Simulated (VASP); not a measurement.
# YIn (P4/mmm) in VASP: notebook

The runs below take YIn through single point, with r2SCAN.

Program: VASP 6.6.1. These are calculated values, not measurements. Logs are shortened: lines on timing, memory, paths and dates and some standing lists are left out, and cuts for length are marked.

### 1 The cell of the first run

The structure is tetragonal, space group P4/mmm (No. 123). Conventional cell: a = 4.139 Å, b = 4.139 Å, c = 3.228 Å, α = 90.00°, β = 90.00°, γ = 90.00°. Y (site symmetry 4/mmm) has 6 Y at 3.23 to 4.14 Å and 8 In at 3.34 Å within 4.2 Å. In (site symmetry 4/mmm) has 6 In at 3.23 to 4.14 Å and 8 Y at 3.34 Å within 4.2 Å.

### 2 Single point, r2SCAN

POSCAR

```
YIn
1.0
    4.1389810826      0.0000000000      0.0000000000
    0.0000000000      4.1389810826      0.0000000000
    0.0000000000      0.0000000000      3.2284052444
Y In
1 1
Direct
    0.5000000000      0.5000000000      0.5000000000
    0.0000000000      0.0000000000      0.0000000000
```

INCAR.step1

```
PREC = Accurate ; ENCUT = 520
ISMEAR = 0 ; SIGMA = 0.15
LREAL = F ; LASPH = T
NELM = 60 ; NBANDS = 19
GGA = PE ; ALGO = Normal
EDIFF = 1E-4 ; LWAVE = T
LCHARG = F
```

INCAR.step2

```
PREC = Accurate ; ENCUT = 520
EDIFF = 1E-7 ; ISMEAR = 0
SIGMA = 0.15 ; LREAL = F
LASPH = T ; NELM = 60
ALGO = Normal ; ISIF = 2
LWAVE = F ; LCHARG = F
METAGGA = R2SCAN ; LMIXTAU = T
NBANDS = 19 ; ISTART = 1
```

KPOINTS

```
Automatic mesh
0
Gamma
  14 14 14
```

Potentials or basis: VASP PAW PBE potentials, release 64 (Y_sv, In_d).

Started as:

```
$ cat potpaw_PBE.64/Y_sv/POTCAR potpaw_PBE.64/In_d/POTCAR > POTCAR
$ cp INCAR.step1 INCAR
$ mpirun -np 1 vasp_std > vasp.out
$ cp INCAR.step2 INCAR
$ mpirun -np 1 vasp_std > vasp.out
```

OUTCAR:

```text
PREC = Accurate
   ENCUT = 520
   EDIFF = 1E-7
   ISMEAR = 0
   LREAL = F
   LASPH = T
   NELM = 60
   ISIF = 2
   METAGGA = R2SCAN
   ISTART = 1

 ion  position               nearest neighbor table
   1  0.500  0.500  0.500-   2 3.34   2 3.34   2 3.34   2 3.34   2 3.34   2 3.34   2 3.34   2 3.34

   2  0.000  0.000  0.000-   1 3.34   1 3.34   1 3.34   1 3.34   1 3.34   1 3.34   1 3.34   1 3.34

  LATTYP: Found a simple tetragonal cell.
 ALAT       =     4.1389810826
 C/A-ratio  =     0.7800000000

  Lattice vectors:

 A1 = (   4.1389810826,   0.0000000000,   0.0000000000)
 A2 = (   0.0000000000,   4.1389810826,   0.0000000000)
 A3 = (   0.0000000000,   0.0000000000,   3.2284052444)

Analysis of symmetry for initial positions (statically):
=====================================================================
 Subroutine PRICEL returns:
 Original cell was already a primitive cell.

 Routine SETGRP: Setting up the symmetry group for a
 simple tetragonal supercell.

 Subroutine GETGRP returns: Found 16 space group operations
 (whereof 16 operations were pure point group operations)
 out of a pool of 16 trial point group operations.

The static configuration has the point symmetry D_4h.

Analysis of symmetry for dynamics (positions and initial velocities):
=====================================================================
 Subroutine PRICEL returns:
 Original cell was already a primitive cell.

 Routine SETGRP: Setting up the symmetry group for a
 simple tetragonal supercell.

 Subroutine GETGRP returns: Found 16 space group operations
 (whereof 16 operations were pure point group operations)
 out of a pool of 16 trial point group operations.

The dynamic configuration has the point symmetry D_4h.

 Subroutine INISYM returns: Found 16 space group operations
 (whereof 16 operations are pure point group operations),
 and found     1 'primitive' translations

----------------------------------------------------------------------------------------

                                     Primitive cell

  volume of cell :      55.3063

  direct lattice vectors                    reciprocal lattice vectors
     4.138981083  0.000000000  0.000000000     0.241605356  0.000000000  0.000000000
     0.000000000  4.138981083  0.000000000     0.000000000  0.241605356  0.000000000
     0.000000000  0.000000000  3.228405244     0.000000000  0.000000000  0.309750457

  length of vectors
     4.138981083  4.138981083  3.228405244     0.241605356  0.241605356  0.309750457

  position of ions in fractional coordinates (direct lattice)
     0.500000000  0.500000000  0.500000000
     0.000000000  0.000000000  0.000000000

  ion indices of the primitive-cell ions
   primitive index   ion index
                 1           1
                 2           2

----------------------------------------------------------------------------------------

 KPOINTS: Automatic mesh

Automatic generation of k-mesh.
 Grid dimensions read from file:
 generate k-points for:   14   14   14

 Generating k-lattice:

  Cartesian coordinates                     Fractional coordinates (reciprocal lattice)
     0.017257525  0.000000000  0.000000000     0.071428571  0.000000000  0.000000000
     0.000000000  0.017257525  0.000000000     0.000000000  0.071428571  0.000000000
     0.000000000  0.000000000  0.022125033     0.000000000  0.000000000  0.071428571

  Length of vectors
     0.017257525  0.017257525  0.022125033

  Shift w.r.t. Gamma in fractional coordinates (k-lattice)
     0.000000000  0.000000000  0.000000000

 Subroutine IBZKPT returns following result:
 ===========================================

 Found    288 irreducible k-points:

 Following reciprocal coordinates:
            Coordinates               Weight
  0.000000  0.000000  0.000000      1.000000
  0.071429  0.000000  0.000000      4.000000
  0.142857  0.000000  0.000000      4.000000
  0.214286  0.000000  0.000000      4.000000
  0.285714  0.000000  0.000000      4.000000
  0.357143  0.000000  0.000000      4.000000
[... 16 lines left out ...]
  0.285714  0.214286  0.000000      8.000000
  0.357143  0.214286  0.000000      8.000000
 [... further k-points ...]
   k-points           NKPTS =    288   k-points in BZ     NKDIM =    288   number of bands    NBANDS=     19
   number of dos      NEDOS =    301   number of ions     NIONS =      2
   total plane-waves  NPLWV =  24576
   dimension x,y,z NGX =    32 NGY =   32 NGZ =   24
   dimension x,y,z NGXF=    64 NGYF=   64 NGZF=   48
   ions per type =               1   1
   NGX,Y,Z   is equivalent  to a cutoff of  12.85, 12.85, 12.36 a.u.
   NGXF,Y,Z  is equivalent  to a cutoff of  25.71, 25.71, 24.72 a.u.
 SYSTEM =  unknown system
   PREC   = accura    normal or accurate (medium, high low for compatibility)
   ISTART =      1    job   : 0-new  1-cont  2-samecut
   ICHARG =      0    charge: 1-file 2-atom 10-const
   ISPIN  =      1    spin polarized calculation?
   LNONCOLLINEAR =      F non collinear calculations
   LSORBIT =      F    spin-orbit coupling
   LASPH  =      T    aspherical Exc in radial PAW
   ENCUT  =  520.0 eV  38.22 Ry    6.18 a.u.   7.70  7.70  6.00*2*pi/ulx,y,z
   NELM   =     60;   NELMIN=  2; NELMDL=  0     # of ELM steps
   EDIFF  = 0.1E-06   stopping-criterion for ELM
   LREAL  =      F    real-space projection
   EDIFFG = 0.1E-05   stopping-criterion for IOM
   NSW    =      0    number of steps for IOM
   IBRION =     -1    ionic relax: 0-MD 1-quasi-New 2-CG
   NFREE  =      0    steps in history (QN), initial steepest desc. (CG)
   ISIF   =      2    stress and relaxation
   ISYM   =      2    0-nonsym 1-usesym 2-fastsym
   POTIM  = 0.5000    time-step for ionic-motion
   TEBEG  =    0.0;   TEEND  =   0.0 temperature during run
   PSTRESS=    0.0 pullay stress
   NELECT =      24.0000    total number of electrons
   NUPDOWN=      -1.0000    fix difference up-down
   EMIN   =  10.00;   EMAX   =-10.00  energy-range for DOS
   EFERMI =   0.00;   METHOD = LEGACY
   ISMEAR =     0;   SIGMA  =   0.15  broadening in eV -4-tet -1-fermi 0-gaus
   EFERMI_NEDOS =   21; number of points for ismear=-14 and -15
   IALGO  =     38    algorithm
   IMIX   =      4    mixing-type and parameters
     AMIX     =   0.40;   BMIX     =  1.00
     AMIX_MAG =   1.60;   BMIX_MAG =  1.00
  volume/ion in A,a.u.               =      27.65       186.61
  Fermi-wavevector in a.u.,A,eV,Ry     =   1.239425  2.342174 20.900922  1.536174
  Thomas-Fermi vector in A             =   2.373909
   LORBIT       =      0    0 simple, 1 ext, 2 COOP (PROOUT), +10 PAW based schemes
   METAGGA = R2SCAN    functional components
   LHFCALC =     F    Hartree Fock is set to
   AEXX    =    0.0000 exact exchange contribution
   IVDW    =     0    specifies the selected vdW correction
   LEPSILON=     F    determine dielectric tensor
   LRPA    =     F    only Hartree local field effects (RPA)
 non-spin polarized calculation
 Gauss-broadening in eV      SIGMA  =   0.15
  energy-cutoff  :      520.00
  volume of cell :       55.31
 maximum number of plane-waves:      1512
 NGX is ok and might be reduce to    32
   NGX = 15   NGY = 15   NGZ = 13

 number of electron      23.9999995 magnetization

 Free energy of the ion-electron system (eV)
  ---------------------------------------------------
  ext. energy  EPLUGINS =         0.00000000
  ---------------------------------------------------
  free energy    TOTEN  =       -43.88929326 eV

  energy without entropy =      -43.87033534  energy(sigma->0) =      -43.87981430

 E-fermi :   5.5229     XC(G=0): -10.8216

 val. band max:        5.5213319732   @ k =   0.2857   0.2857   0.0000
 cond. band min:       5.5235284872   @ k =   0.0714   0.0000   0.5000
 fundamental gap:      0.0021965139
 Fermi energy:         5.5228628337

 k-point     1 :       0.0000    0.0000    0.0000
  band No.  band energies     occupation
      1     -39.0258      2.00000
      2     -18.3324      2.00000
      3     -18.3324      2.00000
      4     -17.9882      2.00000
      5      -9.4240      2.00000
      6      -9.2076      2.00000
[... 11 lines left out ...]
     18      11.4970      0.00000
     19      12.6303      0.00000

 k-point     2 :       0.0714    0.0000    0.0000
  band No.  band energies     occupation
      1     -39.0256      2.00000
      2     -18.3370      2.00000
      3     -18.3322      2.00000
      4     -17.9880      2.00000
      5      -9.4232      2.00000
      6      -9.2047      2.00000
[... 11 lines left out ...]
     18      11.7316      0.00000
     19      12.7908      0.00000

 k-point     3 :       0.1429    0.0000    0.0000
  band No.  band energies     occupation
      1     -39.0251      2.00000
      2     -18.3500      2.00000
      3     -18.3316      2.00000
      4     -17.9875      2.00000
      5      -9.4212      2.00000
      6      -9.2018      2.00000
[... 11 lines left out ...]
     18      12.2295      0.00000
     19      13.2080      0.00000

 k-point     4 :       0.2143    0.0000    0.0000
  band No.  band energies     occupation
      1     -39.0243      2.00000
      2     -18.3686      2.00000
      3     -18.3308      2.00000
      4     -17.9867      2.00000
      5      -9.4183      2.00000
      6      -9.2003      2.00000
[... 11 lines left out ...]
     18      12.4860      0.00000
     19      13.7797      0.00000

 k-point     5 :       0.2857    0.0000    0.0000
  band No.  band energies     occupation
      1     -39.0235      2.00000
      2     -18.3891      2.00000
      3     -18.3299      2.00000
      4     -17.9859      2.00000
      5      -9.4153      2.00000
      6      -9.1986      2.00000
[... 11 lines left out ...]
     18      12.2212      0.00000
     19      14.4399      0.00000
[... 334 lines left out ...]
      2     -18.4215      2.00000
      3     -18.3433      2.00000
      4     -17.9833      2.00000
      5      -9.4077      2.00000
      6      -9.2051      2.00000
[... 11 lines left out ...]
     18      11.8258      0.00000
     19      14.4598      0.00000

 k-point    22 :       0.2143    0.2143    0.0000
  band No.  band energies     occupation
      1     -39.0229      2.00000
      2     -18.3681      2.00000
      3     -18.3618      2.00000
      4     -17.9850      2.00000
      5      -9.4127      2.00000
      6      -9.2063      2.00000
[... 11 lines left out ...]
     18      13.1312      0.00000
     19      14.4385      0.00000

 k-point    23 :       0.2857    0.2143    0.0000
  band No.  band energies     occupation
      1     -39.0220      2.00000
      2     -18.3848      2.00000
      3     -18.3624      2.00000
      4     -17.9839      2.00000
      5      -9.4097      2.00000
      6      -9.2096      2.00000
[... 11 lines left out ...]
     18      12.6254      0.00000
     19      14.8100      0.00000

 k-point    24 :       0.3571    0.2143    0.0000
  band No.  band energies     occupation
      1     -39.0213      2.00000
      2     -18.4019      2.00000
      3     -18.3608      2.00000
      4     -17.9830      2.00000
      5      -9.4071      2.00000
      6      -9.2125      2.00000
[... 11 lines left out ...]
     18      12.0233      0.00000
     19      15.1609      0.00000

 [... further k-points ...]
[... 5 lines left out ...]
  --------------------------------------------------------------------------------------
  -------------------------------------------------------------------------------------
  Total       -1.6146927     -1.6146927      1.1018657      0.0000000      0.0000000      0.0000000
  in kB      -46.7762657    -46.7762657     31.9201049      0.0000000      0.0000000      0.0000000
  external PRESSURE =     -20.5441422 kB  Pullay stress =       0.0000000 kB

 VOLUME and BASIS-vectors are now :
 -----------------------------------------------------------------------------
  energy-cutoff  :      520.00
  volume of cell :       55.31
      direct lattice vectors                 reciprocal lattice vectors
     4.138981083  0.000000000  0.000000000     0.241605356  0.000000000  0.000000000
     0.000000000  4.138981083  0.000000000     0.000000000  0.241605356  0.000000000
     0.000000000  0.000000000  3.228405244     0.000000000  0.000000000  0.309750457

 POSITION                                       TOTAL-FORCE (eV/Angst)
 -----------------------------------------------------------------------------------
      2.06949      2.06949      1.61420         0.000000      0.000000      0.000000
      0.00000      0.00000      0.00000         0.000000      0.000000      0.000000
 -----------------------------------------------------------------------------------
    total drift:                                0.000000     -0.000000     -0.000000

  FREE ENERGIE OF THE ION-ELECTRON SYSTEM (eV)
  ---------------------------------------------------
  free  energy   TOTEN  =       -43.8892932556 eV

  energy  without entropy=      -43.8703353407  energy(sigma->0) =      -43.87981430
```

Wall time 6.5 min (1 thread of Intel Xeon 6975P-C (Granite Rapids), shared host); peak memory 0.46 GiB.

Results:

| Item | Value |
| --- | --- |
| Free energy | -43.8893 eV |
| Pressure | -2.1 GPa |
| Band gap on the k mesh | zero (bands 12 and 13 overlap by 2.59 eV) |

Stress tensor (GPa, compression positive):
```
-4.68  0.00  0.00
 0.00 -4.68  0.00
 0.00  0.00  3.19
```

Caveat: the stress differs along the axes, from -5 to 3 GPa; the PAW data sets were made with another functional, which shifts forces and pressure a little; spin-orbit coupling is left out, which moves the levels of the heavy elements.

### 3 Single point, r2SCAN

POSCAR

```
YIn
1.0
    3.4909518462      0.0000000000      0.0000000000
    0.0000000000      3.4909518462      0.0000000000
    0.0000000000      0.0000000000      4.5382374000
Y In
1 1
Direct
    0.5000000000      0.5000000000      0.5000000000
    0.0000000000      0.0000000000      0.0000000000
```

INCAR.step1

```
ALGO = Normal ; EDIFF = 1E-4
ENCUT = 520 ; GGA = PE
ISMEAR = 0 ; LASPH = True
LCHARG = False ; LREAL = False
LWAVE = True ; NBANDS = 19
NELM = 100 ; PREC = Accurate
SIGMA = 0.15
```

INCAR.step2

```
ALGO = Normal ; EDIFF = 1E-7
ENCUT = 520 ; ISIF = 2
ISMEAR = 0 ; ISTART = 1
LASPH = True ; LCHARG = False
LMIXTAU = True ; LREAL = False
LWAVE = False ; METAGGA = R2SCAN
NBANDS = 19 ; NELM = 100
PREC = Accurate ; SIGMA = 0.15
```

KPOINTS

```
k-points
0
Gamma
  14 14 14
```

Potentials or basis: VASP PAW PBE potentials, release 64 (Y_sv, In_d).

Started as:

```
$ cat potpaw_PBE.64/Y_sv/POTCAR potpaw_PBE.64/In_d/POTCAR > POTCAR
$ cp INCAR.step1 INCAR
$ mpirun -np 1 vasp_std > vasp.out
$ cp INCAR.step2 INCAR
$ mpirun -np 1 vasp_std > vasp.out
```

It took 10 min on 1 thread of Intel Xeon 6975P-C (Granite Rapids), shared host; peak memory 0.45 GiB.

The run converged. Its results:

```
Free energy            : -44.0731 eV
Pressure               : -2.8 GPa
Band gap on the k mesh : zero (bands 12 and 13 overlap by 2.47 eV)
```

Stress tensor (GPa, compression positive):
```
-2.25  0.00  0.00
 0.00 -2.25  0.00
 0.00  0.00 -3.97
```

Levels at points of the mesh, in eV from the Fermi level:
| k point | band 9 | band 10 | band 11 | band 12 | band 13 | band 14 | band 15 | band 16 |
| --- | --- | --- | --- | --- | --- | --- | --- | --- |
| (0.00, 0.00, 0.00) | -14.68 | -8.30 | -0.76 | -0.17 | 0.16 | 3.53 | 3.53 | 4.67 |
| (0.50, 0.00, 0.00) | -14.62 | -5.35 | -3.90 | -1.11 | 0.39 | 2.09 | 3.77 | 4.83 |
| (0.50, 0.50, 0.00) | -14.55 | -4.13 | -1.04 | -1.04 | 0.76 | 1.18 | 1.18 | 3.18 |
| (0.00, 0.00, 0.50) | -14.68 | -6.96 | -4.49 | -0.09 | 2.00 | 2.00 | 2.25 | 4.65 |
| (0.50, 0.00, 0.50) | -14.60 | -5.52 | -2.27 | -1.31 | -0.56 | 2.69 | 3.23 | 3.44 |
| (0.50, 0.50, 0.50) | -14.54 | -2.41 | -2.29 | -2.29 | -2.10 | 3.65 | 3.84 | 4.10 |

Caveat: the PAW data sets were made with another functional, which shifts forces and pressure a little; spin-orbit coupling is left out, which moves the levels of the heavy elements.
